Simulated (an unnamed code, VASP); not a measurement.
**Cross-check of Zr32O63 (V_O) between VASP and the unnamed code**

Wanted: the spread between two codes on one cell, functional and k mesh. The cell is taken from a series of runs on this material, whose earlier steps may have relaxed, scaled, displaced or heated it; both programs get it as it stands.

Method: plane waves, with VASP 6.6.1 beside it; PBE0 form with 25 % exact exchange, in the unnamed code.

## 1. The starting structure

The cell holds 95 atoms: 32 Zr and 63 O. Its edges and angles: a = 10.256 Å, b = 10.422 Å, c = 10.592 Å, α = 90.0°, β = 99.6°, γ = 90.0°. It derives from ZrO2 (ZrO2 (P2_1/c)). Nearest the centre at fractional (0.465, 0.418, 0.579): Zr6 at 2.01 Å, Zr32 at 2.06 Å, Zr1 at 2.18 Å, O38 at 2.46 Å, O80 at 2.53 Å, O47 at 2.71 Å, O73 at 2.77 Å, O39 at 2.78 Å.

## 2. The unnamed code: single point, PBE0 form with 25 % exact exchange

The unnamed code runs on its PAW soft_1 files.

A single point takes one fixed geometry, so differences don't come from the geometry; what else differs is listed under the comparison.

input.yaml reads:

```yaml
crystal:
  checkpoint: "../q0.relax.run"
  host: checkpoint
basis:
  ecutwfc: 420
  xc_grid: 2
hamiltonian:
  xc: { preset: pbe0, exx: 0.25 }
  pseudopotentials: { kind: paw, paw: { folder: soft_1 } }
kpoints:
  mp_grid: { grid: [1, 1, 1] }
scf:
  occupations: { method: fixed }
  max_iter: 60
output:
  forces: true
  charged_corrections:
    epsilon: [[5.4, 0.0, 0.17], [0.0, 5.46, 0.0], [0.17, 0.0, 5.07]]
    static_epsilon: [[23.33, 0.0, 1.23], [0.0, 21.49, 0.0], [1.23, 0.0, 17.1]]
    defect_position: [0.465011, 0.418238, 0.579327]
  eigenvalues: true
  eigenstates: { localisation: true }
checkpoint:
  read: "../q0.relax.run"
  write: "../q0.a25.run"
  compress: false
  write_wavefunctions: false
  write_every: 100000
```

Command:

```console
$ dft run input.yaml --threads 32 --pin off --max-ram 84787MiB --backend cuda --events-out ev --progress --plain --runs-dir out --max-vram 78GiB
```

Numbers of over 12 decimals in the logs are rounded to 6 here.

The program printed:

```text
Warning: checkpoint.read: hamiltonian.xc differs: saved pbesol, current {"exchange":"pbe","correlation":"pbe","exx":{"coeff":0.25,"omega":null}}; the SCF iterates under this deck's functional from the saved state
crystal.checkpoint: the structure is that of <dir>, a `relax` run, at its step 7: its result, under pbesol at a charge of 0 e; 95 atoms read, 0 with a starting moment; this deck's functional is pbe0; crystal.structure_sha256 for this input is
Engine: dft, aarch64-unknown-linux-gnu
Pseudopotentials: kind: paw
Pseudopotential: Zr, paw, valence charge 12, recommended cutoff 420 eV (normal), soft_1/Zr.paw
Pseudopotential: O, paw, valence charge 6, recommended cutoff 420 eV (normal), soft_1/O.paw
Functional definition: unnamed
  parameter a_1 = 0.25
  exchange = (1 - a_1)*pbe_x + a_1*exact_x
  correlation = pbe_c
davidson cushion auto → on  (no smearing: the cushion is to keep the highest requested band from converging to the state above it; pin scf.eigensolver.cushion to override)
device memory: the entry about to start is reckoned to put 3.8 GiB on a device that reports 182.4 GiB free (of which the cap on the GPU budget leaves the run 78.0 GiB)
GPU FFT provider: cuFFT
GPU libraries: cuBLAS 13.8.1, cuFFT 12.4.0, cuSOLVER 12.3.2
GPU matrix products: emulated (plane waves: as basis.precision tells), large ones in fixed point in workspaces of 1.00 GiB
Crystal: 95 atoms, lattice volume = 1116.307 Å³
Basis set: ecut = 420 eV, 21833 PW (Γ), exchange–correlation on 144×144×144 points (8 copies of the dense FFT grid, shifted against one another)
Bands: 476, of which v1, the nominal top of the filled ones, is band 381 counted from 1 (380 counted from 0)
Symmetry: 1 space group operations
Space group: P1 (ITA 1), of the structure as read, at distance tolerance 1.0e-4 Å
k-points: 1
Non-local potential: Zr, projectors of the file, l = 0: 3, l = 1: 2, l = 2: 2, l = 3: 1
Non-local potential: O, projectors of the file, l = 0: 2, l = 1: 2, l = 2: 1
PAW form: soft (Blöchl's): semilocal exchange-correlation on the pseudo side does not see the compensation charge
PAW frozen core: Zr, regenerated for the run's functional, and the local potential with it (the file was generated under x = pbe(κ = 0.804, μ = 0.219515), c = pbe(β = 0.066725))
PAW frozen core: O, regenerated for the run's functional, and the local potential with it (the file was generated under x = pbe(κ = 0.804, μ = 0.219515), c = pbe(β = 0.066725))
PAW one-centre angular grid: Zr, 590 points (default); XC on 64 Gauss nodes
PAW one-centre angular grid: O, 110 points (default); XC on 64 Gauss nodes
Initial density: read from a saved state, or passed on in memory by an earlier SCF of this step, an earlier step, the calling program or the single point that the run made first
Initial wavefunctions: pseudopotential atomic-orbital guess
GPU buffer pool allocated for 373248 grid points (all kernels)
GPU transforms: local potential and band sums: pruned to the plane-wave sphere, on 72×72×72
Functional: x = pbe(κ = 0.804, μ = 0.219515), c = pbe(β = 0.066725), warm-up for x = 0.75 pbe(κ = 0.804, μ = 0.219515) + 0.25 exact, c = pbe(β = 0.066725)
iter 1 solved again at ethr=4.10e-4 eV; its pass at ethr=1.00e-1 eV (dr2=3.12e0 eV) is discarded
SCF iter   1: F=—  HF=-169799.022335 eV  |Δ(HF+E_count)|=         —  Δρ=1.78e-2  dr2=2.89e0  Hψ=3095
preconditioner: auto → none  [insulator: Δε(μ)=0.873 eV  Ē_g=16.863 eV  n_scr=316 (ndim 8)  ℏωp=29.4 eV  f_vac=0.021]
SCF iter   2: F=—  HF=-169798.773042 eV  |Δ(HF+E_count)|=   2.49e-1  Δρ=1.35e-2  dr2=1.77e0  Hψ=1396
iter 3 solved again at ethr=1.62e-6 eV; its pass at ethr=2.32e-4 eV (dr2=1.23e-2 eV) is discarded
SCF iter   3: F=—  HF=-169798.341517 eV  |Δ(HF+E_count)|=   4.32e-1  Δρ=1.26e-3  dr2=1.25e-2  Hψ=2569
SCF iter   4: F=—  HF=-169798.341918 eV  |Δ(HF+E_count)|=   4.01e-4  Δρ=9.08e-4  dr2=1.10e-2  Hψ=1345
SCF iter   5: F=—  HF=-169798.339831 eV  |Δ(HF+E_count)|=   2.09e-3  Δρ=2.72e-4  dr2=3.39e-4  Hψ=1149
SCF iter   6: F=—  HF=-169798.340001 eV  |Δ(HF+E_count)|=   1.71e-4  Δρ=1.64e-4  dr2=5.87e-4  Hψ=1353
SCF iter   7: F=-169798.339885 eV  HF=-169798.339901 eV  |Δ(HF+E_count)|=   1.00e-4  Δρ=3.64e-5  dr2=2.02e-5  Hψ=1183
SCF 1 stopped early in 7 iterations: F = -169798.339885 eV  dr2 = 2.02e-5
  greatest PAW one-centre occupation: 0.997 electrons in one spin orbital (limit 2), on the Zr atom at site 37 (counted from 0), in its partial waves of l = 0
device memory: the entry about to start is reckoned to put 5.1 GiB (of the 5.4 GiB reckoned in all, the device holds 0.3 GiB already) on a device that reports 173.4 GiB free (of which the cap on the GPU budget leaves the run 77.7 GiB)
GPU FFT provider: cuFFT
GPU libraries: cuBLAS 13.8.1, cuFFT 12.4.0, cuSOLVER 12.3.2
GPU matrix products: emulated (plane waves: as basis.precision tells), large ones in fixed point in workspaces of 1.00 GiB
Initial density: handed on by an earlier stage of this run
Initial wavefunctions: those handed on with the density
GPU buffer pool allocated for 373248 grid points (all kernels)
GPU transforms: local potential and band sums: pruned to the plane-wave sphere, on 72×72×72
Functional: x = 0.75 pbe(κ = 0.804, μ = 0.219515) + 0.25 exact, c = pbe(β = 0.066725)
Exchange kernel: α = 0.2500, full range, Wigner–Seitz truncation, v(0) = 3692.2771 eV·Å³, q-mesh 1×1×1, nearest image of the exchange supercell L = 10.26 Å, pair-density grid 50×50×50, without the augmentation charges, whose exchange is taken in its separable form (sized by the pseudopotential files, 72×72×72 at the most), smooth part of the exact exchange by density-matrix convolution of real orbitals (pair densitie
Frozen-core exchange: fock
SCF iter   1: F=—  HF=-169865.101152 eV  |Δ(HF+E_count)|=         —  Δρ=1.34e-2  dr2=3.25e0  Hψ=3136
preconditioner: auto → none  [insulator: Δε(μ)=2.520 eV  Ē_g=14.604 eV  n_scr=316 (ndim 8)  ℏωp=25.0 eV  f_vac=0.025]
[...]
SCF iter   7: F=—  HF=-169864.561807 eV  |Δ(HF+E_count)|=   1.37e-5  Δρ=1.32e-4  dr2=4.39e-4  Hψ=1488
SCF iter   8: F=-169864.561721 eV  HF=-169864.561722 eV  |Δ(HF+E_count)|=   8.49e-5  Δρ=2.07e-5  dr2=1.07e-4  Hψ=1272
SCF 2 stopped early in 8 iterations: F = -169864.561721 eV  dr2 = 1.07e-4
  Residual-converged pass: ⟨swp⟩=4.0  Hψ=1409  notcnv=0  max |occ|·‖R‖ = 5.7e-6 eV (tolerance 6.7e-6 eV)  dr2=1.07e-4  dr2_onsite=2.64e-7  max |Δocc| = 0.0e0
  greatest PAW one-centre occupation: 0.999 electrons in one spin orbital (limit 2), on the Zr atom at site 37 (counted from 0), in its partial waves of l = 0
hybrid outer 1: dexx = +6.977e-1 eV, tail = 5.80e-4 eV
GPU FFT provider: cuFFT
GPU libraries: cuBLAS 13.8.1, cuFFT 12.4.0, cuSOLVER 12.3.2
GPU matrix products: emulated (plane waves: as basis.precision tells), large ones in fixed point in workspaces of 1.00 GiB
GPU buffer pool allocated for 373248 grid points (all kernels)
GPU transforms: local potential and band sums: pruned to the plane-wave sphere, on 72×72×72
Exchange kernel: α = 0.2500, full range, Wigner–Seitz truncation, v(0) = 3692.2771 eV·Å³, q-mesh 1×1×1, nearest image of the exchange supercell L = 10.26 Å, pair-density grid 50×50×50, without the augmentation charges, whose exchange is taken in its separable form (sized by the pseudopotential files, 72×72×72 at the most), smooth part of the exact exchange by density-matrix convolution of real orbitals (pair densitie
Frozen-core exchange: fock
SCF iter   1: F=—  HF=-169864.559317 eV  |Δ(HF+E_count)|=         —  Δρ=1.72e-4  dr2=2.74e-4  Hψ=1266
preconditioner: auto → none  [insulator: Δε(μ)=2.468 eV  Ē_g=14.326 eV  n_scr=316 (ndim 8)  ℏωp=25.0 eV  f_vac=0.028]
SCF iter   2: F=—  HF=-169864.559237 eV  |Δ(HF+E_count)|=   7.98e-5  Δρ=1.79e-5  dr2=5.55e-6  Hψ=1319
SCF iter   3: F=—  HF=-169864.559278 eV  |Δ(HF+E_count)|=   4.04e-5  Δρ=2.87e-5  dr2=7.67e-6  Hψ=1852
SCF iter   4: F=—  HF=-169864.559275 eV  |Δ(HF+E_count)|=   2.16e-6  Δρ=2.84e-6  dr2=5.00e-7  Hψ=1639
SCF iter   5: F=—  HF=-169864.559278 eV  |Δ(HF+E_count)|=   2.34e-6  Δρ=5.09e-6  dr2=3.52e-7  Hψ=1700
SCF iter   6: F=—  HF=-169864.559278 eV  |Δ(HF+E_count)|=   1.04e-7  Δρ=1.30e-6  dr2=5.39e-8  Hψ=1417
SCF iter   7: F=—  HF=-169864.559278 eV  |Δ(HF+E_count)|=   2.16e-7  Δρ=1.64e-6  dr2=4.63e-8 sched 1.26e-12)  Hψ=1353
SCF iter   8: F=-169864.559278 eV  HF=-169864.559278 eV  |Δ(HF+E_count)|=   9.40e-9  Δρ=3.72e-7  dr2=9.57e-9 sched 1.26e-12)  Hψ=1069
SCF 3 converged in 8 iterations: F = -169864.559278 eV  dr2 = 9.57e-9
  Residual-converged pass: ⟨swp⟩=2.0  Hψ=924  notcnv=0  max |occ|·‖R‖ = 2.9e-6 eV (tolerance 3.1e-6 eV)  dr2=9.55e-9  dr2_onsite=4.90e-11  max |Δocc| = 0.0e0
hybrid outer 2: dexx = +5.355e-5 eV, tail = 1.13e-7 eV, Δε = 1.60e-3 eV (about 2.19e-5 eV left of the loop's levels), ΔF = 4.93e-3 eV/Å (tail 2.93e-4)
hybrid SCF converged: 2 outer / 16 inner (+7 warm-up), last move |dexx| = 5.35e-5 eV, tail = 1.13e-7 eV
Stability not checked: this state was not tested for a lower state beside it, because the functional holds exact exchange (a hybrid, or Hartree-Fock), whose exchange loop this test does not read (fock_operator; see scf.lower_state_search)
Free energy (F): -169864.559279 eV
Frozen-core exchange: fock
Harris-Foulkes:  -169864.559279 eV  (|F-HF|=1.37e-9)
Internal energy: -169864.559279 eV  (E = F + TS)
E sigma→0 (E₀):  -169864.559279 eV
Fermi energy:    12.630490 eV
--- Per-component energies (eV) ---
  E_band       = -4737.477659
  E_kinetic    = 20876.160186
  E_local      = -39621.829806  (includes V_loc(G=0)·N_el)
  E_nonlocal   = 5490.114891
  E_hartree    = 13873.492024
  E_xc         = -7365.662684
  E_vxc        = -9036.235613  (∫ρ·V_xc dr)
  E_exx        = -2566.464779  (= α·E_x^exact, valence–valence)
  E_paw        = -104745.639560  (= ΣΔE_a)
  E_vpaw       = -5059.789978  (= ΣTr[D̂ρ^β])
  E_aug_tail   = 0.047868  (compensation charges beyond the density's cutoff)
  E_ewald      = -55790.959604
  E_core_change = -13.817801  (= ΣΔE_core)
  E_smearing   = -0.000000  (= −TS)
  E_closure    = -0.000014  (closes the sum)
  Σ components = -169864.559279   (vs F -169864.559279, Δ=2.91e-11)
--- Forces (eV/Å), atoms counted from 1 ---
  atom   1  Zr     0.25219561    -0.07773160     0.23145866
  atom   2  Zr     0.22612401    -0.02185238     0.09867365
  atom   3  Zr    -0.18649546     0.01845739    -0.06730952
  atom   4  Zr    -0.19427470    -0.02629537    -0.07769997
  atom   5  O      0.04006249     0.01052536     0.05390603
  atom   6  O      0.06207570    -0.00477972     0.04536128
  [... 89 more lines of this table ...]
  max |Σ_I F_I| component: 1.96e-5 eV/Å
--- Band table (eV) ---
  k-point 0: bands = ["-41.2640", "-41.2481", "-41.2346", "-41.2315", "-41.2273", "-41.2223", "-41.2204", "-41.2176", "-41.2165", "-41.2127", "-41.2095", "-41.2085", "-41.2062", "-41.2045", "-41.2004"
```

It took 9.4 s on 1 × NVIDIA GB200 (shared by up to 2 runs) with 32 threads of Arm Neoverse V2, shared host; peak memory 1.8 GiB.

In the SCF lines HF is the Harris–Foulkes energy and dr2 the Hartree energy of the density residual, in eV; the loop may stop once dr2 is under the threshold and the program's other checks hold. Hψ counts applications of the Hamiltonian.

## 3. VASP: single point, PBE0 form with 25 % exact exchange

The same cell, functional and mesh now go to VASP, with its own data sets.

Lines of VASP's logs that name or quote its potential files are left out.

The run reads the wave functions of an earlier VASP run, which isn't shown here.

INCAR reads:

```
SYSTEM = Zr32O63
PREC = Accurate
ENCUT = 520
EDIFF = 1E-06
NELM = 100
ISMEAR = 0
SIGMA = 0.01
LREAL = Auto
ALGO = Normal
LHFCALC = .TRUE.
AEXX = 0.25
GGA = PE
LASPH = .TRUE.
NBANDS = 447
PRECFOCK = Fast
LORBIT = 11
LWAVE = .FALSE.
LCHARG = .FALSE.
ISIF = 2
```

POSCAR reads:

```
Zr32O63
1.0
   10.2558166326      0.0000000000     -0.0142250002
    0.0000000000     10.4224558418      0.0000000000
   -1.7533992534      0.0000000000     10.4458632085
Zr O
32 63
Direct
    0.3615900000      0.4799700000      0.3929800000
    0.3606800000      0.2722200000      0.1443700000
    0.1395800000      0.2287500000      0.3542000000
[... 1 atom line left out ...]
    0.3615100000      0.4794600000      0.8934500000
    0.3629500000      0.2744100000      0.6426000000
[... 2 atom lines left out ...]
    0.3614100000      0.9787700000      0.3948900000
[... 1 atom line left out ...]
    0.1384800000      0.7292100000      0.3540900000
[... 2 atom lines left out ...]
    0.3611600000      0.7724800000      0.6448400000
[... 1 atom line left out ...]
    0.1400200000      0.5230300000      0.6044100000
    0.8622700000      0.4785700000      0.3950100000
[... 1 atom line left out ...]
    0.6378300000      0.2290800000      0.3554400000
[... 1 atom line left out ...]
    0.8611900000      0.4790100000      0.8948300000
    0.8618600000      0.2725300000      0.6446100000
    0.6391600000      0.2293800000      0.8536300000
    0.6387600000      0.0220200000      0.6041300000
[... 2 atom lines left out ...]
    0.6381600000      0.7276400000      0.3555900000
[... 3 atom lines left out ...]
    0.6384500000      0.7286500000      0.8547000000
    0.6391500000      0.5216800000      0.6046100000
[... 3 atom lines left out ...]
    0.2224100000      0.3784900000      0.2374500000
    0.2757200000      0.1216800000      0.2599400000
    0.2325000000      0.3711600000      0.4903800000
    0.4642200000      0.3323000000      0.3302400000
[... 3 atom lines left out ...]
    0.2759500000      0.1292900000      0.5099700000
    0.2248900000      0.3792600000      0.7379500000
    0.2752700000      0.1213000000      0.7602300000
[... 1 atom line left out ...]
    0.4673100000      0.3368800000      0.8224800000
    0.0356200000      0.5819700000      0.4204000000
[... 3 atom lines left out ...]
    0.2745100000      0.6232600000      0.2588400000
[... 1 atom line left out ...]
    0.4644900000      0.8308200000      0.3300300000
[... 3 atom lines left out ...]
    0.2750800000      0.6307900000      0.5095000000
[... 1 atom line left out ...]
    0.2752100000      0.6226800000      0.7600400000
[... 3 atom lines left out ...]
    0.5355700000      0.0806000000      0.4193900000
[... 2 atom lines left out ...]
    0.7246200000      0.3790000000      0.2396800000
[... 1 atom line left out ...]
    0.7250900000      0.3719900000      0.4898100000
[... 2 atom lines left out ...]
    0.5338100000      0.0845200000      0.9196000000
    0.5365800000      0.1736200000      0.6656700000
    0.7756400000      0.1295200000      0.5102000000
    0.7235700000      0.3792800000      0.7385200000
    0.7750900000      0.1216400000      0.7603000000
    0.7238900000      0.3714900000      0.9889700000
[... 2 atom lines left out ...]
    0.5350400000      0.5792000000      0.4242500000
[... 7 atom lines left out ...]
    0.5342700000      0.5839600000      0.9221700000
    0.5327300000      0.6641500000      0.6718400000
    0.7749600000      0.6293300000      0.5102800000
[... 1 atom line left out ...]
    0.7762100000      0.6225600000      0.7611000000
[... 2 atom lines left out ...]
    0.9653000000      0.9182200000      0.5784300000
```

KPOINTS reads:

```
Automatic mesh
0
Gamma
1 1 1
0 0 0
```

The projector-augmented-wave data sets are Zr_sv and O (PBE family, release 64).

Command:

```console
$ export OMP_NUM_THREADS=3
$ mpirun -np 1 vasp_gam
```

The program printed:

```text
[banner, memory and clock lines left out]
running    1 mpi-ranks, on    1 nodes
[...]
Offloading initialized ...    1 GPUs detected
[...]
LDA part: xc-table for (Slater+PW92), standard interpolation
 found WAVECAR, reading the header
 POSCAR, INCAR and KPOINTS ok, starting setup
[...]
reading WAVECAR
 the WAVECAR file was read successfully
 initial charge from wavefunction
 entering main loop
       N       E                     dE             d eps       ncg     rms          rms(c)
DAV:   1    -0.116879657619E+04   -0.11688E+04   -0.29510E+01   972   0.104E+01    0.148E+01
DAV:   2    -0.116881624031E+04   -0.19664E-01   -0.18129E+00   996   0.289E+00    0.103E+01
DAV:   3    -0.116851980254E+04    0.29644E+00   -0.80158E-01  1036   0.174E+00    0.514E+00
DAV:   4    -0.116851134638E+04    0.84562E-02   -0.20081E-01  1084   0.687E-01    0.254E+00
[...]
DAV:  14    -0.116849706351E+04   -0.21699E-05   -0.36809E-07   549   0.115E-03    0.661E-03
DAV:  15    -0.116849706473E+04   -0.12211E-05   -0.19548E-07   540   0.875E-04    0.386E-03
DAV:  16    -0.116849706546E+04   -0.72393E-06   -0.11762E-07   525   0.623E-04
   1 F= -.11684971E+04 E0= -.11684971E+04  d E =-.447782E-86
```

From OUTCAR (step 3):

```text
  FREE ENERGIE OF THE ION-ELECTRON SYSTEM (eV)
  ---------------------------------------------------
  free  energy   TOTEN  =     -1168.4970654566 eV

  energy  without entropy=    -1168.4970654566  energy(sigma->0) =    -1168.49706546
```

The run ends at a pressure of 0.87 GPa, with forces up to 0.34 eV/Å.

## 4. Comparison

Known differences besides the potentials themselves: exact exchange at q = 0 is treated differently, which shows on coarse meshes; VASP keeps PBE cores, the unnamed code makes them for the functional; fixed occupations in the unnamed code, narrow Gaussian smearing in VASP; the cutoff is 420 eV in the unnamed code and 520 eV in VASP (PREC = Accurate, projectors in real space); VASP takes a coarser grid for exact exchange (PRECFOCK = Fast). Total energies have different zeros and are not compared.

Compared:

| quantity | unnamed code | VASP | difference |
| --- | --- | --- | --- |
| gap on the k mesh (eV) | 2.466 | 2.534 | -0.068 |

Forces on 8 of the 95 atoms, those with the largest forces and the largest differences (eV/Å; atoms numbered as in POSCAR):

| atom | unnamed code x, y, z | VASP x, y, z |
| --- | --- | --- |
| Zr1 | 0.252, -0.078, 0.231 | 0.220, -0.057, 0.229 |
| Zr2 | 0.226, -0.022, 0.099 | 0.200, -0.040, 0.092 |
| Zr14 | 0.216, -0.057, 0.074 | 0.189, -0.073, 0.068 |
| Zr19 | -0.215, 0.043, -0.088 | -0.183, 0.060, -0.082 |
| Zr23 | -0.210, 0.064, -0.129 | -0.182, 0.083, -0.120 |
| Zr24 | -0.223, -0.001, -0.070 | -0.195, -0.019, -0.057 |
| Zr25 | 0.196, 0.054, 0.078 | 0.164, 0.074, 0.069 |
| Zr32 | -0.315, -0.101, -0.094 | -0.301, -0.139, -0.083 |

The forces differ by 14 meV/Å r.m.s., which is 19.0 % of the r.m.s. force of 0.075 eV/Å (both taken over all components). A gap on the mesh is an upper bound, since the band edges may lie between its points.

## 5. What came out

```
r.m.s. force difference (single point, PBE0 form with 25 % exact exchange)         : 14 meV/Å
difference in gap on the k mesh (single point, PBE0 form with 25 % exact exchange) : -0.068 eV
```

In words: The r.m.s. force difference is 14 meV/Å (single point, PBE0 form with 25 % exact exchange), beyond the 12 meV/Å picked in this series as the mark of a large difference. What causes the difference of the single point, PBE0 form with 25 % exact exchange pair stays open here. How closely two codes agree says nothing of how well the functional describes the real material.

[Lines on the potential files, build, host, timing and source positions are cut from VASP's logs without a mark.]

[Logs are printed without paths, hosts, clocks, repeated set-up lines and the standing remarks that a program may print on its own settings, such as how far it seeks lower states.]

[Hosts, paths, dates, database ids (printed as entryN), source tags and the programs' standing remarks are cut or masked in the printed files.]

[VASP runs that did not converge can be left out without a line of their own.]
